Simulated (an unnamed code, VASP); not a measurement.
## Cross-check of BeTe between VASP and the unnamed code

Aim: how closely do two programs agree when they are given the same cell, functional and k mesh? The cell comes out of the VASP series on this material, whose earlier steps may have relaxed, scaled or displaced it; both programs get it as it stands.

Calculated with the unnamed code; plane waves, with VASP 6.6.1 beside it; relaxation of cell and atoms at r2SCAN.

## Step 1: Set-up

The structure is cubic, space group F-43m (No. 216). Conventional cell: a = 5.663 Å, b = 5.663 Å, c = 5.663 Å, α = 90.00°, β = 90.00°, γ = 90.00°. Te has 4 Be at 2.45 Å nearest. Nearest to Be lie 4 Te at 2.45 Å. Farther neighbours and most contacts between anions are not listed.

## Step 2: unnamed code: relaxation of cell and atoms, r2SCAN

The unnamed code runs on its default PAW (the set named soft_2) files.

The relaxed volume is the usual yardstick between codes: its relative difference is about their pressure difference at one cell divided by the bulk modulus.

Contents of input.yaml:

```yaml
crystal:
  lattice:
    - [0.0, 2.8316646375, 2.8316646375]
    - [2.8316646375, 0.0, 2.8316646375]
    - [2.8316646375, 2.8316646375, 0.0]
  atoms:
    - { symbol: Te, position: [0.75, 0.75, 0.75] }
    - { symbol: Be, position: [0.0, 0.0, 0.0] }
hamiltonian:
  xc: r2scan
  pseudopotentials: { kind: paw }
kpoints:
  mp_grid: { grid: [6, 6, 6] }
scf:
  occupations: { method: gaussian, width: 0.03 }
relax:
  f_tol: 0.01
  max_steps: 60
  cell: { stress_tol: 0.05 }
output:
  forces: true
  stress: true
```

Launch:

```console
> dft run input.yaml --threads 4 --pin off --max-ram 9216MiB --backend cpu --events-out ev --progress --plain --runs-dir out
```

Numbers of over 12 decimals in the logs are rounded to 6 here.

The log of the run:

```text
Engine: dft, aarch64-unknown-linux-gnu
Pseudopotentials: kind: paw
Pseudopotential: Te, paw, valence charge 16, recommended cutoff 500 eV (meta_gga), Te.paw
Pseudopotential: Be, paw, valence charge 2, recommended cutoff 500 eV (meta_gga), Be.paw
Functional definition: r2SCAN
  parameter k0 = 0.174
  parameter k1 = 0.065
  parameter a1 = 4.9479
  exchange = r2scan_x(k0 = k0, k1 = k1, a1 = a1)
  correlation = r2scan_c
Crystal: 2 atoms, lattice volume = 45.410 Å³
Basis set: ecut = 500 eV, 1139 PW (Γ), exchange–correlation on 120×120×120 points (64 copies of the dense FFT grid, shifted against one another)
Bands: 13, of which v1, the nominal top of the filled ones, is band 9 counted from 1 (8 counted from 0)
Symmetry: 24 space group operations
Space group: F-43m (ITA 216), of the structure as read, at distance tolerance 3.6e-5 Å
k-points: 16 of 216 (time reversal used)
Non-local potential: Te, projectors of the file, l = 0: 2, l = 1: 2, l = 2: 2, l = 3: 2
Non-local potential: Be, projectors of the file, l = 0: 2, l = 1: 2, l = 2: 1
PAW form: soft (Blöchl's): semilocal exchange-correlation on the pseudo side does not see the compensation charge
PAW frozen core: Te, regenerated for the run's functional (the file was generated under x = pbe(κ = 0.804, μ = 0.219515), c = pbe(β = 0.066725))
PAW frozen core: Be, regenerated for the run's functional (the file was generated under x = pbe(κ = 0.804, μ = 0.219515), c = pbe(β = 0.066725))
PAW one-centre angular grid: Te, 590 points (default); XC on 160 Gauss nodes
PAW one-centre angular grid: Be, 302 points (default); XC on 255 of its mesh's 2635 points in the sphere
Initial density: superposition of atomic densities (neutral atoms: chi_scale 0, normalization atom), corrected by the library's trained network
Initial wavefunctions: pseudopotential atomic-orbital guess
Functional: x = r2scan, c = r2scan; τ floored in thin density (d = 2e-4 eV/Å³)
SCF iter   1: F=—  HF=-7089.051975 eV  |F-HF|=—  |Δ(HF+E_count)|=         —  Δρ=3.83e-3  dr2=1.08e-2  dr2_τ=1.62e-2  ethr=1.77e-3  ⟨swp⟩=6.4  Hψ=1323  notcnv=0
preconditioner: auto → none  [insulator: Δε(μ)=2.338 eV  Ē_g=10.917 eV  σ=0.030 eV  W_gap=1.00  n_scr=14 (ndim 8)  ℏωp=15.6 eV  f_vac=0.011  D(μ)=0.00/eV (n_scr^D=0)  ε∞_Penn≈3.0]
SCF iter   2: F=—  HF=-7089.083767 eV  |F-HF|=—  |Δ(HF+E_count)|=   3.18e-2  Δρ=1.74e-3  dr2=1.09e-3  dr2_τ=3.36e-5  ethr=6.00e-5  ⟨swp⟩=2.9  Hψ=499  notcnv=0
SCF iter   3: F=—  HF=-7089.084263 eV  |F-HF|=—  |Δ(HF+E_count)|=   4.96e-4  Δρ=5.94e-4  dr2=1.04e-4  dr2_τ=3.11e-6  ethr=6.08e-6  ⟨swp⟩=2.7  Hψ=409  notcnv=0
SCF iter   4: F=—  HF=-7089.084317 eV  |F-HF|=—  |Δ(HF+E_count)|=   5.33e-5  Δρ=1.42e-4  dr2=4.81e-6  dr2_τ=1.17e-7  ethr=5.76e-7  ⟨swp⟩=2.0  Hψ=272  notcnv=0
SCF iter   5: F=—  HF=-7089.084319 eV  |F-HF|=—  |Δ(HF+E_count)|=   2.43e-6  Δρ=2.25e-5  dr2=1.31e-7  dr2_τ=2.84e-9  ethr=2.67e-8  ⟨swp⟩=2.0  Hψ=259  notcnv=0
SCF iter   6: F=-7089.084319 eV  HF=-7089.084319 eV  |F-HF|=3.98e-9  |Δ(HF+E_count)|=   2.76e-7  Δρ=2.91e-6  dr2=3.23e-9  dr2_τ=4.34e-11  ethr=5.56e-10  ⟨swp⟩=4.9  Hψ=670  notcnv=0
SCF 1 converged in 6 iterations: F = -7089.084319 eV  dr2 = 3.23e-9
  greatest PAW one-centre occupation: 0.997 electrons in one spin orbital (limit 2), on the Te atom at site 0 (counted from 0), in its partial waves of l = 2
relax step   1: F+E_penalty+E_count = -7089.08431948 eV  Δ(F+E_penalty+E_count) = +0.000e0 eV  max|allowed force component| = 1.301e-16 eV/Å  Δτ_max = 0.0000 Å  P = -0.155 GPa  Ω = 45.410 Å³  (6 SCF iters, dr2 threshold 1.00e-7 eV, accepted)
[...]
relax step   2: F+E_penalty+E_count = -7089.08437965 eV  Δ(F+E_penalty+E_count) = -6.017e-5 eV  max|allowed force component| = 6.332e-17 eV/Å  Δτ_max = 0.0000 Å  P = +0.071 GPa  Ω = 45.237 Å³  energy of the carried Pulay correction = +1.451e-5 eV  (4 SCF iters, dr2 threshold 5.99e-8 eV, accepted)
[...]
relax step   3: F+E_penalty+E_count = -7089.08438706 eV  Δ(F+E_penalty+E_count) = -7.412e-6 eV  max|allowed force component| = 4.655e-17 eV/Å  Δτ_max = 0.0000 Å  P = -0.001 GPa  Ω = 45.292 Å³  energy of the carried Pulay correction = +9.935e-6 eV  (4 SCF iters, dr2 threshold 1.27e-8 eV, accepted)
[...]
relax step   4: F+E_penalty+E_count = -7089.08437963 eV  Δ(F+E_penalty+E_count) = +7.431e-6 eV  max|allowed force component| = 3.585e-17 eV/Å  Δτ_max = 0.0000 Å  P = -0.001 GPa  Ω = 45.292 Å³  stress off target by 6.57e-4 GPa  SCF on the basis re-selected at this cell (its energy is not comparable with the rows above)  (4 SCF iters)
basis re-selected at this cell: Δ(F+E_penalty+E_count) = +7.431e-6 eV, ΔP = -0.000 GPa vs the last step (what re-selecting the basis moved, of the pressure what is left beyond the Pulay correction that the steps carried, after the strain that the cell walked since its last selection, with what the two solves' SCF thresholds leave and, on support functions, any second-order correction that the steps lacked; it is no m [...]
SCF converged after 4 iterations
Free energy (F): -7089.084380 eV
Harris-Foulkes:  -7089.084380 eV  (|F-HF|=4.55e-12)
Internal energy: -7089.084380 eV  (E = F + TS)
E sigma→0 (E₀):  -7089.084380 eV
Fermi energy:    8.248367 eV
--- Per-component energies (eV) ---
  E_band       = -282.943038
  E_kinetic    = 199.225577
  E_local      = -1381.516513  (includes V_loc(G=0)·N_el)
  E_nonlocal   = -305.561999
  E_hartree    = 862.264589
  E_xc         = -133.473606
  E_vxc        = -132.908441  (∫ρ·V_xc dr)
  E_paw        = -4748.190337  (= ΣΔE_a)
  E_vpaw       = -394.269053  (= ΣTr[D̂ρ^β])
  E_aug_tail   = -0.000035  (compensation charges beyond the density's cutoff)
  E_vtau       = 7.558281  (kinetic-family band-sum trace: ∫τ·v_τ [+ j·A + Jᵃ·Aᵃ] dr)
  E_ewald      = -1582.104885
  E_core_change = 0.272828  (= ΣΔE_core)
  E_smearing   = -0.000000  (= −TS)
  E_closure    = 0.000000  (closes the sum)
  Σ components = -7089.084380   (vs F -7089.084380, Δ=0.00e0)
--- Forces (eV/Å), atoms counted from 1 ---
  atom   1  Te     0.00000000     0.00000000     0.00000000
  atom   2  Be    -0.00000000     0.00000000     0.00000000
  max |Σ_I F_I| component: 1.04e-16 eV/Å
--- Stress (GPa, compression-positive) ---
       -0.000657      -0.000000      -0.000000
       -0.000000      -0.000657       0.000000
       -0.000000       0.000000      -0.000657
  P = ⅓ Tr σ = -0.0007 GPa (-0.007 kbar)
--- Relaxed structure (3 steps of the walk, 3 accepted, 1 SCFs on fresh bases) ---
  F+E_penalty+E_count = -7089.08437963 eV   max|allowed force component| = 3.585e-17 eV/Å   (the final SCF, on the basis selected at the relaxed cell)
  cell:  # Å, volume = 45.2918 Å³
    - [0, 2.829197, 2.829197]
    - [2.829197, 0, 2.829197]
    - [2.829197, 2.829197, 0]
  atoms:
    - { symbol: Te, position: [0.750000, 0.750000, 0.750000] }
    - { symbol: Be, position: [0, 0, 0] }
```

The job ended after 3.4 s (4 threads of Arm Neoverse V1, shared host; peak memory 0.43 GiB; 9.9 s of CPU time).

## Step 3: VASP: relaxation of cell and atoms, r2SCAN

The same cell, functional, mesh and smearing now go to VASP, with its own data sets and cutoff.

Lines of VASP's logs that name or quote its potential files are left out.

Contents of INCAR:

```
SYSTEM = BeTe
PREC = Accurate
ENCUT = 450
EDIFF = 1E-06
NELM = 100
ISMEAR = 0
SIGMA = 0.03
LREAL = .FALSE.
ALGO = Normal
METAGGA = R2SCAN
LASPH = .TRUE.
NBANDS = 10
LORBIT = 11
LWAVE = .FALSE.
LCHARG = .FALSE.
KPAR = 2
IBRION = 2
NSW = 50
ISIF = 3
EDIFFG = -0.01
```

Contents of POSCAR:

```
BeTe
1.0
    0.0000000000      2.8316646375      2.8316646375
    2.8316646375      0.0000000000      2.8316646375
    2.8316646375      2.8316646375      0.0000000000
Te Be
1 1
Direct
    0.7500000000      0.7500000000      0.7500000000
    0.0000000000      0.0000000000      0.0000000000
```

Contents of KPOINTS:

```
Automatic mesh
0
Gamma
6 6 6
0 0 0
```

The projector-augmented-wave data sets are Te and Be (PBE family, release 64).

Launch:

```console
> mpirun -np 2 vasp_std
```

The log of the run:

```text
[banner, memory and clock lines left out]
running    2 mpi-ranks, on    1 nodes
 distrk:  each k-point on    1 cores,    2 groups
 distr:  one band on    1 cores,    1 groups

 POSCAR found type information on POSCAR TeBe
 POSCAR found :  2 types and       2 ions
|                                                                             |
|               ----> ADVICE to this user running VASP <----                  |
|                                                                             |
|     You enforced a specific xc type in the INCAR file but a different       |
|     [... a line on the potential file left out ...]
|     I HOPE YOU KNOW WHAT YOU ARE DOING!                                     |
|                                                                             |

 LDA part: xc-table for (None), standard interpolation
 POSCAR, INCAR and KPOINTS ok, starting setup
 FFT: planning ... GRIDC
 FFT: planning ... GRID_SOFT
 FFT: planning ... GRID
 WAVECAR not read
 entering main loop
       N       E                     dE             d eps       ncg     rms          rms(c)
DAV:   1    -0.554428604867E+01   -0.55443E+01   -0.30996E+03   320   0.587E+02
DAV:   2    -0.308537615264E+02   -0.25309E+02   -0.24311E+02   426   0.905E+01
DAV:   3    -0.317737094329E+02   -0.91995E+00   -0.91893E+00   414   0.197E+01
DAV:   4    -0.317802993844E+02   -0.65900E-02   -0.65894E-02   390   0.187E+00
DAV:   5    -0.317804165783E+02   -0.11719E-03   -0.11719E-03   430   0.222E-01    0.451E+00
DAV:   6    -0.306766261360E+02    0.11038E+01   -0.17228E-01   338   0.285E+00    0.326E+00
DAV:   7    -0.306805306520E+02   -0.39045E-02   -0.14643E-01   400   0.226E+00    0.384E-01
DAV:   8    -0.306787028096E+02    0.18278E-02   -0.79002E-03   366   0.443E-01    0.397E-01
DAV:   9    -0.306793088926E+02   -0.60608E-03   -0.89653E-04   366   0.219E-01    0.147E-01
DAV:  10    -0.306793637848E+02   -0.54892E-04   -0.12470E-04   402   0.681E-02    0.346E-02
DAV:  11    -0.306793680425E+02   -0.42577E-05   -0.12547E-05   382   0.292E-02    0.196E-02
DAV:  12    -0.306793687657E+02   -0.72322E-06   -0.46768E-07   302   0.535E-03
   1 F= -.30679369E+02 E0= -.30679369E+02  d E =-.306794E+02
 curvature:   0.00 expect dE= 0.000E+00 dE for cont linesearch  0.000E+00
 trial: gam= 0.00000 g(F)=  0.185E-46 g(S)=  0.213E-05 ort = 0.000E+00 (trialstep = 0.100E+01)
 search vector abs. value=  0.213E-05
 reached required accuracy - stopping structural energy minimisation
```

OUTCAR, selected parts (step 3):

```text
ion  position               nearest neighbor table
   1  0.750  0.750  0.750-   2 2.45   2 2.45   2 2.45   2 2.45
   2  0.000  0.000  0.000-   1 2.45   1 2.45   1 2.45   1 2.45

  LATTYP: Found a face centered cubic cell.
 ALAT       =     5.6633292750

 Subroutine GETGRP returns: Found 24 space group operations
 (whereof 24 operations were pure point group operations)

The static configuration has the point symmetry T_d .

 Found     16 irreducible k-points:

   k-points           NKPTS =     16   k-points in BZ     NKDIM =     16   number of bands    NBANDS=     10

   dimension x,y,z NGX =    28 NGY =   28 NGZ =   28
   dimension x,y,z NGXF=    56 NGYF=   56 NGZF=   56

   ENCUT  =  450.0 eV  33.07 Ry    5.75 a.u.   6.93  6.93  6.93*2*pi/ulx,y,z

   NELECT =       8.0000    total number of electrons

 k-points in reciprocal lattice and weights: Automatic mesh
   0.00000000  0.00000000  0.00000000       0.005
   0.16666667  0.00000000  0.00000000       0.037
   0.33333333  0.00000000  0.00000000       0.037
   0.50000000  0.00000000  0.00000000       0.019
   0.16666667  0.16666667  0.00000000       0.028
   0.33333333  0.16666667  0.00000000       0.111
   0.50000000  0.16666667  0.00000000       0.111
  -0.33333333  0.16666667  0.00000000       0.111
  -0.16666667  0.16666667  0.00000000       0.056
[...]
-0.33333333  0.33333333  0.16666667       0.111
  -0.33333333  0.50000000  0.16666667       0.056

 average (electrostatic) potential at core
       1 -93.8257       2 -35.7662

 E-fermi :   4.9563

 k-point     1 :       0.0000    0.0000    0.0000
  band No.  band energies     occupation
      1      -7.9202      2.00000
      2       4.7526      2.00000
      3       4.7526      2.00000
      4       4.7526      2.00000
      5       8.7847      0.00000
      6       8.7847      0.00000
      7       8.7847      0.00000
      8       9.1320      0.00000
      9      13.7585      0.00000
    ...

 k-point     2 :       0.1667    0.0000    0.0000
  band No.  band energies     occupation
      1      -7.6508      2.00000
      2       2.7565      2.00000
      3       4.3766      2.00000
      4       4.3766      2.00000
      5       8.6809      0.00000
      6       9.3374      0.00000
      7       9.3374      0.00000
      8      11.0628      0.00000
      9      14.3596      0.00000
    ...

 k-point     3 :       0.3333    0.0000    0.0000
  band No.  band energies     occupation
      1      -6.9773      2.00000
      2       0.2226      2.00000
      3       3.8276      2.00000
      4       3.8276      2.00000
      5       8.3767      0.00000
      6       9.8081      0.00000
      7       9.8081      0.00000
      8      13.1784      0.00000
      9      14.7900      0.00000
    ...

  Total        0.0054263      0.0054263      0.0054263      0.0000000      0.0000000      0.0000000
  in kB        0.1914521      0.1914521      0.1914521      0.0000000      0.0000000      0.0000000
  external PRESSURE =       0.1914521 kB  Pullay stress =       0.0000000 kB

  energy-cutoff  :      450.00
  volume of cell :       45.41
      direct lattice vectors                 reciprocal lattice vectors
     0.000000000  2.831664637  2.831664637    -0.176574582  0.176574582  0.176574582
     2.831664637  0.000000000  2.831664637     0.176574582 -0.176574582  0.176574582
     2.831664637  2.831664637  0.000000000     0.176574582  0.176574582 -0.176574582

 POSITION                                       TOTAL-FORCE (eV/Angst)
 -----------------------------------------------------------------------------------
      4.24750      4.24750      4.24750         0.000000      0.000000      0.000000
      0.00000      0.00000      0.00000        -0.000000     -0.000000     -0.000000
 -----------------------------------------------------------------------------------
    total drift:                               -0.000000     -0.000000     -0.000000

  FREE ENERGIE OF THE ION-ELECTRON SYSTEM (eV)
  ---------------------------------------------------
  free  energy   TOTEN  =       -30.6793687657 eV

  energy  without entropy=      -30.6793687657  energy(sigma->0) =      -30.67936877

 reached required accuracy - stopping structural energy minimisation

 total charge
# of ion       s       p       d       tot
------------------------------------------
    1        1.336   2.189   0.032   3.557
    2        0.363   0.541   0.000   0.903
--------------------------------------------------
tot          1.699   2.729   0.032   4.460

[... 3 further parts left out ...]
```

CONTCAR:

```
BeTe
   1.00000000000000
     0.0000000000000000    2.8316646374999999    2.8316646374999999
     2.8316646374999999    0.0000000000000000    2.8316646374999999
     2.8316646374999999    2.8316646374999999    0.0000000000000000
  Te              Be
     1     1
Direct
     0.7500000000000000    0.7500000000000000    0.7500000000000000
     0.0000000000000000    0.0000000000000000    0.0000000000000000
```

The gap is read on the k-mesh alone, so it is an upper bound where the band edges lie off the mesh. The PAW data sets were made with PBE, which is usual practice but a small mismatch for other functionals. The run keeps the 24 symmetry operations of its start, so it cannot find a distortion of lower symmetry.

## Step 4: Differences

Known differences besides the PAW data sets themselves: VASP keeps PBE cores, the unnamed code makes them for the functional; both relaxations stop at a tolerance, which leaves soft axes loose, and VASP keeps its plane-wave basis; the data sets hold 18 valence electrons in the unnamed code (default PAW (the set named soft_2) files) and 8 in VASP; the cutoff is 500 eV in the unnamed code and 450 eV in VASP; the unnamed code adds a Pulay correction to the stress that steers its cell, VASP none. Total energies have different zeros and are not compared.

Both answers:

```tsv
quantity	unnamed code	VASP	difference
volume (Å³)	45.29	45.41	-0.26 %
edge a after relaxation, in the typed setting (Å)	4.001	4.005	-0.09 %
```

The walks stopped with 0.00 GPa left in the unnamed code and 0.02 GPa in VASP; each walk ends within a tolerance, so the volume difference is uncertain by about these residues over the bulk modulus, most in soft cells.

## Step 5: Results

```
difference in volume (relaxation of cell and atoms, r2SCAN) : -0.26 %
```

The difference in volume is -0.26 % (relaxation of cell and atoms, r2SCAN), within the 1.2 % picked in this series as the mark of a large difference, as far as the stopping tolerances let one tell. Differences of this kind measure data sets and numerical settings, not the functional's error against experiment.

[Lines on the potential files, build, host, timing and source positions are cut from VASP's logs without a mark.]

[Logs are printed without paths, hosts, clocks, repeated set-up lines and the standing remarks that a program may print on its own settings, such as how far it seeks lower states.]

[Hosts, paths, dates, database ids (printed as entryN), source tags and the programs' standing remarks are cut or masked in the printed files.]
